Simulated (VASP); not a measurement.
# GaN (P1) in VASP: a series of runs, part 2 of 2

VASP 6.6.1. Earlier steps stand in the parts before.

## 3. Single point, PBEsol

File INCAR:

```
  ALGO = Normal
  EDIFF = 1E-6
  ENCUT = 520
  GGA = PS
  GGA_COMPAT = F
  ISIF = 2
  ISMEAR = -1
  ISYM = -1
  LASPH = T
  LCHARG = F
  LREAL = Auto
  LWAVE = F
  NBANDS = 86
  NELM = 120
  PREC = Accurate
  SIGMA = 0.1034
```

File KPOINTS:

```
explicit points
4
Reciprocal
  0.25000000   0.25000000   0.25000000 2
  0.25000000   0.25000000   0.75000000 2
  0.25000000   0.75000000   0.25000000 2
  0.25000000   0.75000000   0.75000000 2
```

File POSCAR:

```
GaN
1.0
   -4.5663106640      0.0000000000      4.5663106640
   -4.5663106640     -4.5663106640      0.0000000000
    0.0000000000     -4.5663106640      4.5663106640
Ga N
8 8
Direct
   -0.0419490731      0.4999531718      0.0094639860
   -0.0286602270      0.0146068686     -0.0075696777
   -0.0317561617      0.4967475205      0.4797699196
   -0.0823259799      0.0189343228      0.5095325682
    0.4503768253      0.5274162617      0.0026801724
    0.4462123035      0.0082526142      0.0228887186
    0.4510547248      0.5150830009      0.4842070903
    0.4823377475      0.0062069802      0.4705317176
    0.3377860407      0.3766699479      0.3647898977
    0.3040172039      0.8781196233      0.3924426374
    0.3228274659      0.3952463231      0.8774570534
    0.3594857251      0.8748527628      0.8738131927
    0.8087590337      0.4111369414      0.3671736602
    0.8574157100      0.8428177107      0.3878766975
    0.8508825364      0.3488921620      0.8955198848
    0.8052013476      0.8932001785      0.8724379030
```

Potentials or basis: VASP PAW PBE potentials, release 64 (Ga_d, N).

Run with:

```sh
$ cat potpaw_PBE.64/Ga_d/POTCAR potpaw_PBE.64/N/POTCAR > POTCAR
$ mpirun -np 1 vasp_std > vasp.out
```

OUTCAR:

```text
EDIFF = 1E-6
   ENCUT = 520
   GGA = PS
   ISIF = 2
   ISMEAR = -1
   ISYM = -1
   LASPH = T
   LREAL = Auto
   NELM = 120
   PREC = Accurate

 ion  position               nearest neighbor table
   1  0.958  0.500  0.009-  13 1.90  11 1.93  15 1.97  16 2.08
   2  0.971  0.015  0.992-  15 1.76  12 2.05  14 2.10  16 2.16
   3  0.968  0.497  0.480-  14 1.83  13 1.90   9 1.95  15 2.20
   4  0.918  0.019  0.510-  16 1.91  14 1.92  10 2.04  13 2.07
   5  0.450  0.527  0.003-  12 1.84   9 1.92  11 2.03  15 2.13
   6  0.446  0.008  0.023-  16 1.90  10 1.95  12 1.96  11 2.04
[... 8 lines left out ...]
  15  0.851  0.349  0.896-   2 1.76   1 1.97   5 2.13   3 2.20
  16  0.805  0.893  0.872-   6 1.90   4 1.91   1 2.08   2 2.16

IMPORTANT INFORMATION: All symmetrisations will be switched off!
NOSYMM: (Re-)initialisation of all symmetry stuff for point group C_1.

----------------------------------------------------------------------------------------

                                     Primitive cell

  volume of cell :     190.4261

  direct lattice vectors                    reciprocal lattice vectors
    -4.566310664  0.000000000  4.566310664    -0.109497587  0.109497587  0.109497587
    -4.566310664 -4.566310664  0.000000000    -0.109497587 -0.109497587 -0.109497587
     0.000000000 -4.566310664  4.566310664     0.109497587 -0.109497587  0.109497587

  length of vectors
     6.457738471  6.457738471  6.457738471     0.189655384  0.189655384  0.189655384

  position of ions in fractional coordinates (direct lattice)
     0.958050927  0.499953172  0.009463986
     0.971339773  0.014606869  0.992430322
     0.968243838  0.496747521  0.479769920
     0.917674020  0.018934323  0.509532568
     0.450376825  0.527416262  0.002680172
     0.446212303  0.008252614  0.022888719
[... 8 lines left out ...]
     0.850882536  0.348892162  0.895519885
     0.805201348  0.893200179  0.872437903

  ion indices of the primitive-cell ions
   primitive index   ion index
                 1           1
                 2           2
                 3           3
                 4           4
                 5           5
                 6           6
[... 8 lines left out ...]
                15          15
                16          16

----------------------------------------------------------------------------------------

 KPOINTS: explicit points

Read explicit list of k-points.

 Found      4 k-points:

 Following reciprocal coordinates:
            Coordinates               Weight
  0.250000  0.250000  0.250000      0.250000
  0.250000  0.250000  0.750000      0.250000
  0.250000  0.750000  0.250000      0.250000
  0.250000  0.750000  0.750000      0.250000
   k-points           NKPTS =      4   k-points in BZ     NKDIM =      4   number of bands    NBANDS=     86
   number of dos      NEDOS =    301   number of ions     NIONS =     16
   total plane-waves  NPLWV = 110592
   dimension x,y,z NGX =    48 NGY =   48 NGZ =   48
   dimension x,y,z NGXF=    96 NGYF=   96 NGZF=   96
   ions per type =               8   8
   NGX,Y,Z   is equivalent  to a cutoff of  12.36, 12.36, 12.36 a.u.
   NGXF,Y,Z  is equivalent  to a cutoff of  24.71, 24.71, 24.71 a.u.
 SYSTEM =  unknown system
   PREC   = accura    normal or accurate (medium, high low for compatibility)
   ISTART =      0    job   : 0-new  1-cont  2-samecut
   ICHARG =      2    charge: 1-file 2-atom 10-const
   ISPIN  =      1    spin polarized calculation?
   LNONCOLLINEAR =      F non collinear calculations
   LSORBIT =      F    spin-orbit coupling
   LASPH  =      T    aspherical Exc in radial PAW
   ENCUT  =  520.0 eV  38.22 Ry    6.18 a.u.  12.01 12.01 12.01*2*pi/ulx,y,z
   NELM   =    120;   NELMIN=  2; NELMDL= -5     # of ELM steps
   EDIFF  = 0.1E-05   stopping-criterion for ELM
   LREAL  =      T    real-space projection
   EDIFFG = 0.1E-04   stopping-criterion for IOM
   NSW    =      0    number of steps for IOM
   IBRION =     -1    ionic relax: 0-MD 1-quasi-New 2-CG
   NFREE  =      0    steps in history (QN), initial steepest desc. (CG)
   ISIF   =      2    stress and relaxation
   ISYM   =     -1    0-nonsym 1-usesym 2-fastsym
   POTIM  = 0.5000    time-step for ionic-motion
   TEBEG  =    0.0;   TEEND  =   0.0 temperature during run
   PSTRESS=    0.0 pullay stress
   NELECT =     144.0000    total number of electrons
   NUPDOWN=      -1.0000    fix difference up-down
   EMIN   =  10.00;   EMAX   =-10.00  energy-range for DOS
   EFERMI =   0.00;   METHOD = LEGACY
   ISMEAR =    -1;   SIGMA  =   0.10  broadening in eV -4-tet -1-fermi 0-gaus
   EFERMI_NEDOS =   21; number of points for ismear=-14 and -15
   IALGO  =     38    algorithm
   IMIX   =      4    mixing-type and parameters
     AMIX     =   0.40;   BMIX     =  1.00
     AMIX_MAG =   1.60;   BMIX_MAG =  1.00
  volume/ion in A,a.u.               =      11.90        80.32
  Fermi-wavevector in a.u.,A,eV,Ry     =   1.491490  2.818507 30.266718  2.224541
  Thomas-Fermi vector in A             =   2.604138
   LORBIT       =      0    0 simple, 1 ext, 2 COOP (PROOUT), +10 PAW based schemes
   GGA     = PS    functional components
   LHFCALC =     F    Hartree Fock is set to
   AEXX    =    0.0000 exact exchange contribution
   IVDW    =     0    specifies the selected vdW correction
   LEPSILON=     F    determine dielectric tensor
   LRPA    =     F    only Hartree local field effects (RPA)
 non-spin polarized calculation
  energy-cutoff  :      520.00
  volume of cell :      190.43
 maximum number of plane-waves:      5133
 NGX is ok and might be reduce to    48
   NGX = 25   NGY = 25   NGZ = 25

 number of electron     143.9999976 magnetization

 Free energy of the ion-electron system (eV)
  ---------------------------------------------------
  ext. energy  EPLUGINS =         0.00000000
  ---------------------------------------------------
  free energy    TOTEN  =      -102.73425090 eV

  energy without entropy =     -102.73423974  energy(sigma->0) =     -102.73424532

 E-fermi :   5.9927     XC(G=0): -11.6952

 val. band max:        4.7433723661   @ k =   0.2500   0.2500   0.2500
 cond. band min:       7.2032835847   @ k =   0.2500   0.2500   0.2500
 fundamental gap:      2.4599112186
 Fermi energy:         5.9927235457

 k-point     1 :       0.2500    0.2500    0.2500
  band No.  band energies     occupation
      1     -11.0104      2.00000
      2     -10.5611      2.00000
      3     -10.4313      2.00000
      4     -10.1680      2.00000
      5     -10.0733      2.00000
      6      -9.9446      2.00000
[... 76 lines left out ...]
     83      11.6122      0.00000
     84      12.2147      0.00000

 k-point     2 :       0.2500    0.2500    0.7500
  band No.  band energies     occupation
      1     -10.8473      2.00000
      2     -10.5368      2.00000
      3     -10.4338      2.00000
      4     -10.1800      2.00000
      5     -10.0613      2.00000
      6      -9.9457      2.00000
[... 76 lines left out ...]
     83      11.7536      0.00000
     84      12.0392      0.00000

 k-point     3 :       0.2500    0.7500    0.2500
  band No.  band energies     occupation
      1     -10.7989      2.00000
      2     -10.5443      2.00000
      3     -10.5023      2.00000
      4     -10.1220      2.00000
      5     -10.0480      2.00000
      6      -9.9778      2.00000
[... 76 lines left out ...]
     83      11.8055      0.00000
     84      12.1038      0.00000

 k-point     4 :       0.2500    0.7500    0.7500
  band No.  band energies     occupation
      1     -10.7946      2.00000
      2     -10.5680      2.00000
      3     -10.4887      2.00000
      4     -10.1124      2.00000
      5     -10.0546      2.00000
      6      -9.9840      2.00000
[... 76 lines left out ...]
     83      11.6230      0.00000
     84      11.9838      0.00000
 [bands above 84 left out]

------------------------ aborting loop because EDIFF is reached ----------------------------------------

  FORCE on cell =-STRESS in cart. coord.  units (eV):
  Direction    XX          YY          ZZ          XY          YZ          ZX
  --------------------------------------------------------------------------------------
  -------------------------------------------------------------------------------------
  Total       -5.4641762     -5.2405008     -6.8875863      1.9645730      2.3553616      1.9224662
  in kB      -45.9736430    -44.0917173    -57.9497107     16.5292212     19.8171783     16.1749498
  external PRESSURE =     -49.3383570 kB  Pullay stress =       0.0000000 kB

 VOLUME and BASIS-vectors are now :
 -----------------------------------------------------------------------------
  energy-cutoff  :      520.00
  volume of cell :      190.43
      direct lattice vectors                 reciprocal lattice vectors
    -4.566310664  0.000000000  4.566310664    -0.109497587  0.109497587  0.109497587
    -4.566310664 -4.566310664  0.000000000    -0.109497587 -0.109497587 -0.109497587
     0.000000000 -4.566310664  4.566310664     0.109497587 -0.109497587  0.109497587

 POSITION                                       TOTAL-FORCE (eV/Angst)
 -----------------------------------------------------------------------------------
     -6.65770     -2.32616      4.41797        -1.008458      0.472727     -1.571213
     -4.50214     -4.59844      8.96718         2.014220      2.385169      1.294775
     -6.68961     -4.45908      6.61208         1.215567     -0.692807      1.940768
     -4.27684     -2.41314      6.51707        -0.795024      0.247206      1.232306
     -4.46491     -2.42058      2.06880         0.414844      2.569308      0.393014
     -2.07523     -0.14220      2.14206        -0.523141     -0.063917     -1.056873
[... 8 lines left out ...]
     -5.47854     -5.68237      7.97462        -1.797378     -1.816188     -2.896877
     -7.75543     -8.06245      7.66062        -0.656032     -0.079722      2.007356
 -----------------------------------------------------------------------------------
    total drift:                                0.001828      0.000131      0.005707

  FREE ENERGIE OF THE ION-ELECTRON SYSTEM (eV)
  ---------------------------------------------------
  free  energy   TOTEN  =      -102.7342509009 eV

  energy  without entropy=     -102.7342397388  energy(sigma->0) =     -102.73424532
```

It took 6.5 min on 1 thread of Intel Xeon 8259CL, shared host; peak memory 0.33 GiB.

Results:

```yaml
Free_energy: -102.7343 eV
Pressure: -4.9 GPa
Largest_force: 3.863 eV/Å
Band_gap_on_the_k_mesh: 2.46 eV
```

Forces in eV/Å, atoms in the order of the input:
```
Ga  -1.008  0.473 -1.571
Ga   2.014  2.385  1.295
Ga   1.216 -0.693  1.941
Ga  -0.795  0.247  1.232
Ga   0.415  2.569  0.393
Ga  -0.523 -0.064 -1.057
Ga   1.222 -1.619  0.495
Ga   1.703 -0.531  0.566
N    0.290 -0.059  0.516
N   -1.327 -0.533 -0.058
N   -0.208  0.487  0.553
N   -0.311 -0.727 -2.031
N    0.986  1.121  1.342
N   -1.220 -1.160 -2.726
N   -1.797 -1.816 -2.897
N   -0.656 -0.080  2.007
```

Stress tensor (GPa, compression positive):
```
-4.60  1.65  1.62
 1.65 -4.41  1.98
 1.62  1.98 -5.79
```

Caveat: the cell stands under tension; the atoms stand as in a frame of molecular dynamics; the PAW data sets were made with another functional, which shifts forces and pressure a little; a shifted mesh leaves out Γ, where band edges can lie. A k mesh can miss the band edges.

## 4. Single point, PBEsol

File INCAR:

```
PREC = Accurate
ENCUT = 520
EDIFF = 1E-6
ISMEAR = -1
SIGMA = 0.1034
LREAL = Auto
LASPH = True
NELM = 120
ALGO = Normal
ISIF = 2
LWAVE = False
LCHARG = False
GGA = PS
NBANDS = 86
GGA_COMPAT = False
ISYM = -1
```

KPOINTS is that of step 3.

File POSCAR:

```
GaN
1.0
   -4.5663106640      0.0000000000      4.5663106640
   -4.5663106640     -4.5663106640      0.0000000000
    0.0000000000     -4.5663106640      4.5663106640
Ga N
8 8
Direct
   -0.0698412840      0.5411449596      0.0155204070
   -0.0740799356      0.0277567624      0.0506947549
   -0.0605668384      0.4938260153      0.5211704098
   -0.0811904899     -0.0121531372      0.5522210786
    0.4467627479      0.5110910474      0.0032541588
    0.4054423004      0.0461800599      0.0039917345
    0.4325993445      0.5059684218      0.5093302167
    0.4168605993      0.0257085005      0.4982438050
    0.2940043065      0.3951316791      0.3754589046
    0.2982712085      0.8851986423      0.4044236444
    0.2737803211      0.4396352215      0.8688802169
    0.2781381061      0.9173037728      0.8930881624
    0.8109547888      0.3892099401      0.3684627753
    0.7602068180      0.8623947843      0.4535807247
    0.8413463916      0.3828167045      0.8842952872
    0.7984193955      0.9082393436      0.9097576371
```

Potentials or basis: VASP PAW PBE potentials, release 64 (Ga_d, N).

Run with:

```sh
$ cat potpaw_PBE.64/Ga_d/POTCAR potpaw_PBE.64/N/POTCAR > POTCAR
$ mpirun -np 1 vasp_std > vasp.out
```

OUTCAR:

```text
PREC = Accurate
   ENCUT = 520
   EDIFF = 1E-6
   ISMEAR = -1
   LREAL = Auto
   LASPH = True
   NELM = 120
   ISIF = 2
   GGA = PS
   ISYM = -1

 ion  position               nearest neighbor table
   1  0.930  0.541  0.016-  11 1.82  13 1.87  16 1.94  15 2.01
   2  0.926  0.028  0.051-  12 1.87  15 1.89  16 2.05  14 2.15
   3  0.939  0.494  0.521-   9 1.88  15 1.92  14 1.98  13 2.04
   4  0.919  0.988  0.552-  16 1.90  10 2.01  14 2.03  13 2.13
   5  0.447  0.511  0.003-   9 1.97  11 2.02  15 2.08  12 2.15
   6  0.405  0.046  0.004-  12 1.94  11 2.07  16 2.08  10 2.12
[... 8 lines left out ...]
  15  0.841  0.383  0.884-   2 1.89   3 1.92   1 2.01   5 2.08
  16  0.798  0.908  0.910-   4 1.90   1 1.94   2 2.05   6 2.08

IMPORTANT INFORMATION: All symmetrisations will be switched off!
NOSYMM: (Re-)initialisation of all symmetry stuff for point group C_1.

----------------------------------------------------------------------------------------

                                     Primitive cell

  volume of cell :     190.4261
[... 131 lines left out ...]
 Fermi energy:         5.9492508575

 k-point     1 :       0.2500    0.2500    0.2500
  band No.  band energies     occupation
      1     -10.8699      2.00000
      2     -10.4154      2.00000
      3     -10.2213      2.00000
      4     -10.0783      2.00000
      5      -9.9667      2.00000
      6      -9.8996      2.00000
[... 337 lines left out ...]
     83      11.6758      0.00000
     84      11.8573      0.00000
 [bands above 84 left out]

------------------------ aborting loop because EDIFF is reached ----------------------------------------

  FORCE on cell =-STRESS in cart. coord.  units (eV):
  Direction    XX          YY          ZZ          XY          YZ          ZX
  --------------------------------------------------------------------------------------
  -------------------------------------------------------------------------------------
  Total       -6.9647015     -6.5868202     -7.0181993     -2.6965330      1.8266359     -0.3064232
  in kB      -58.5985313    -55.4191720    -59.0486429    -22.6876736     15.3686677     -2.5781363
  external PRESSURE =     -57.6887821 kB  Pullay stress =       0.0000000 kB

 VOLUME and BASIS-vectors are now :
 -----------------------------------------------------------------------------
  energy-cutoff  :      520.00
  volume of cell :      190.43
      direct lattice vectors                 reciprocal lattice vectors
    -4.566310664  0.000000000  4.566310664    -0.109497587  0.109497587  0.109497587
    -4.566310664 -4.566310664  0.000000000    -0.109497587 -0.109497587 -0.109497587
     0.000000000 -4.566310664  4.566310664     0.109497587 -0.109497587  0.109497587

 POSITION                                       TOTAL-FORCE (eV/Angst)
 -----------------------------------------------------------------------------------
     -6.71843     -2.54191      4.31826         1.153372     -0.428740     -1.261336
     -4.35478     -0.35823      4.45953         1.662542      0.640549     -0.315806
     -6.54471     -4.63479      6.66957         0.670938     -0.409689     -1.454179
     -8.70639     -7.03243      6.71718        -1.275249      0.263150     -1.035587
     -4.37386     -2.34866      2.05492        -0.783556     -0.730541     -0.936086
     -2.06225     -0.22910      1.86960         0.226672     -0.094924      1.184227
[... 8 lines left out ...]
     -5.58991     -5.78603      7.87982         1.126786     -1.778574     -1.359254
     -7.79313     -8.30154      7.80007         0.591958     -0.939253     -0.722515
 -----------------------------------------------------------------------------------
    total drift:                                0.003530      0.002601      0.004560

  FREE ENERGIE OF THE ION-ELECTRON SYSTEM (eV)
  ---------------------------------------------------
  free  energy   TOTEN  =      -102.4698067497 eV

  energy  without entropy=     -102.4697953076  energy(sigma->0) =     -102.46980103
```

Wall time 6.8 min (1 thread of Intel Xeon 8259CL, shared host); peak memory 0.33 GiB.

Results:

```
Free energy            : -102.4698 eV
Pressure               : -5.8 GPa
Largest force          : 3.789 eV/Å
Band gap on the k mesh : 2.45 eV
```

Forces in eV/Å, atoms in the order of the input:
```
Ga   1.153 -0.429 -1.261
Ga   1.663  0.641 -0.316
Ga   0.671 -0.410 -1.454
Ga  -1.275  0.263 -1.036
Ga  -0.784 -0.731 -0.936
Ga   0.227 -0.095  1.184
Ga  -1.032  0.016 -0.671
Ga   1.079 -1.365  0.753
N   -1.208  0.513  0.958
N    0.388  0.971 -1.790
N   -0.813  1.894  3.179
N   -0.368  1.364  1.481
N    1.582 -1.181  1.473
N   -3.002  1.265  0.517
N    1.127 -1.779 -1.359
N    0.592 -0.939 -0.723
```

Caveat: the cell stands under tension; the atoms stand as in a frame of molecular dynamics; the PAW data sets were made with another functional, which shifts forces and pressure a little; a shifted mesh leaves out Γ, where band edges can lie. A k mesh can miss the band edges.

## 5. The runs side by side

```tsv
cell	gap on the mesh (eV)	pressure (GPa)	largest force (eV/Å)
as given, atomic positions A	2.28	-6.7	2.69
as given, atomic positions B	2.46	-4.9	3.86
as given, atomic positions C	2.45	-5.8	3.79
```

Alike in all rows: task single point; level PBEsol; potentials or basis VASP PAW PBE potentials, release 64 (Ga_d, N); no spin polarisation; k mesh 2 × 2 × 2, shifted; cutoff (eV) 520; smearing fermi-dirac 0.1034 eV.

Caveats: the cell stands under tension; the atoms stand as in a frame of molecular dynamics; the PAW data sets were made with another functional, which shifts forces and pressure a little; a shifted mesh leaves out Γ, where band edges can lie.

Absolute energies hang on the potentials; compare differences alone.
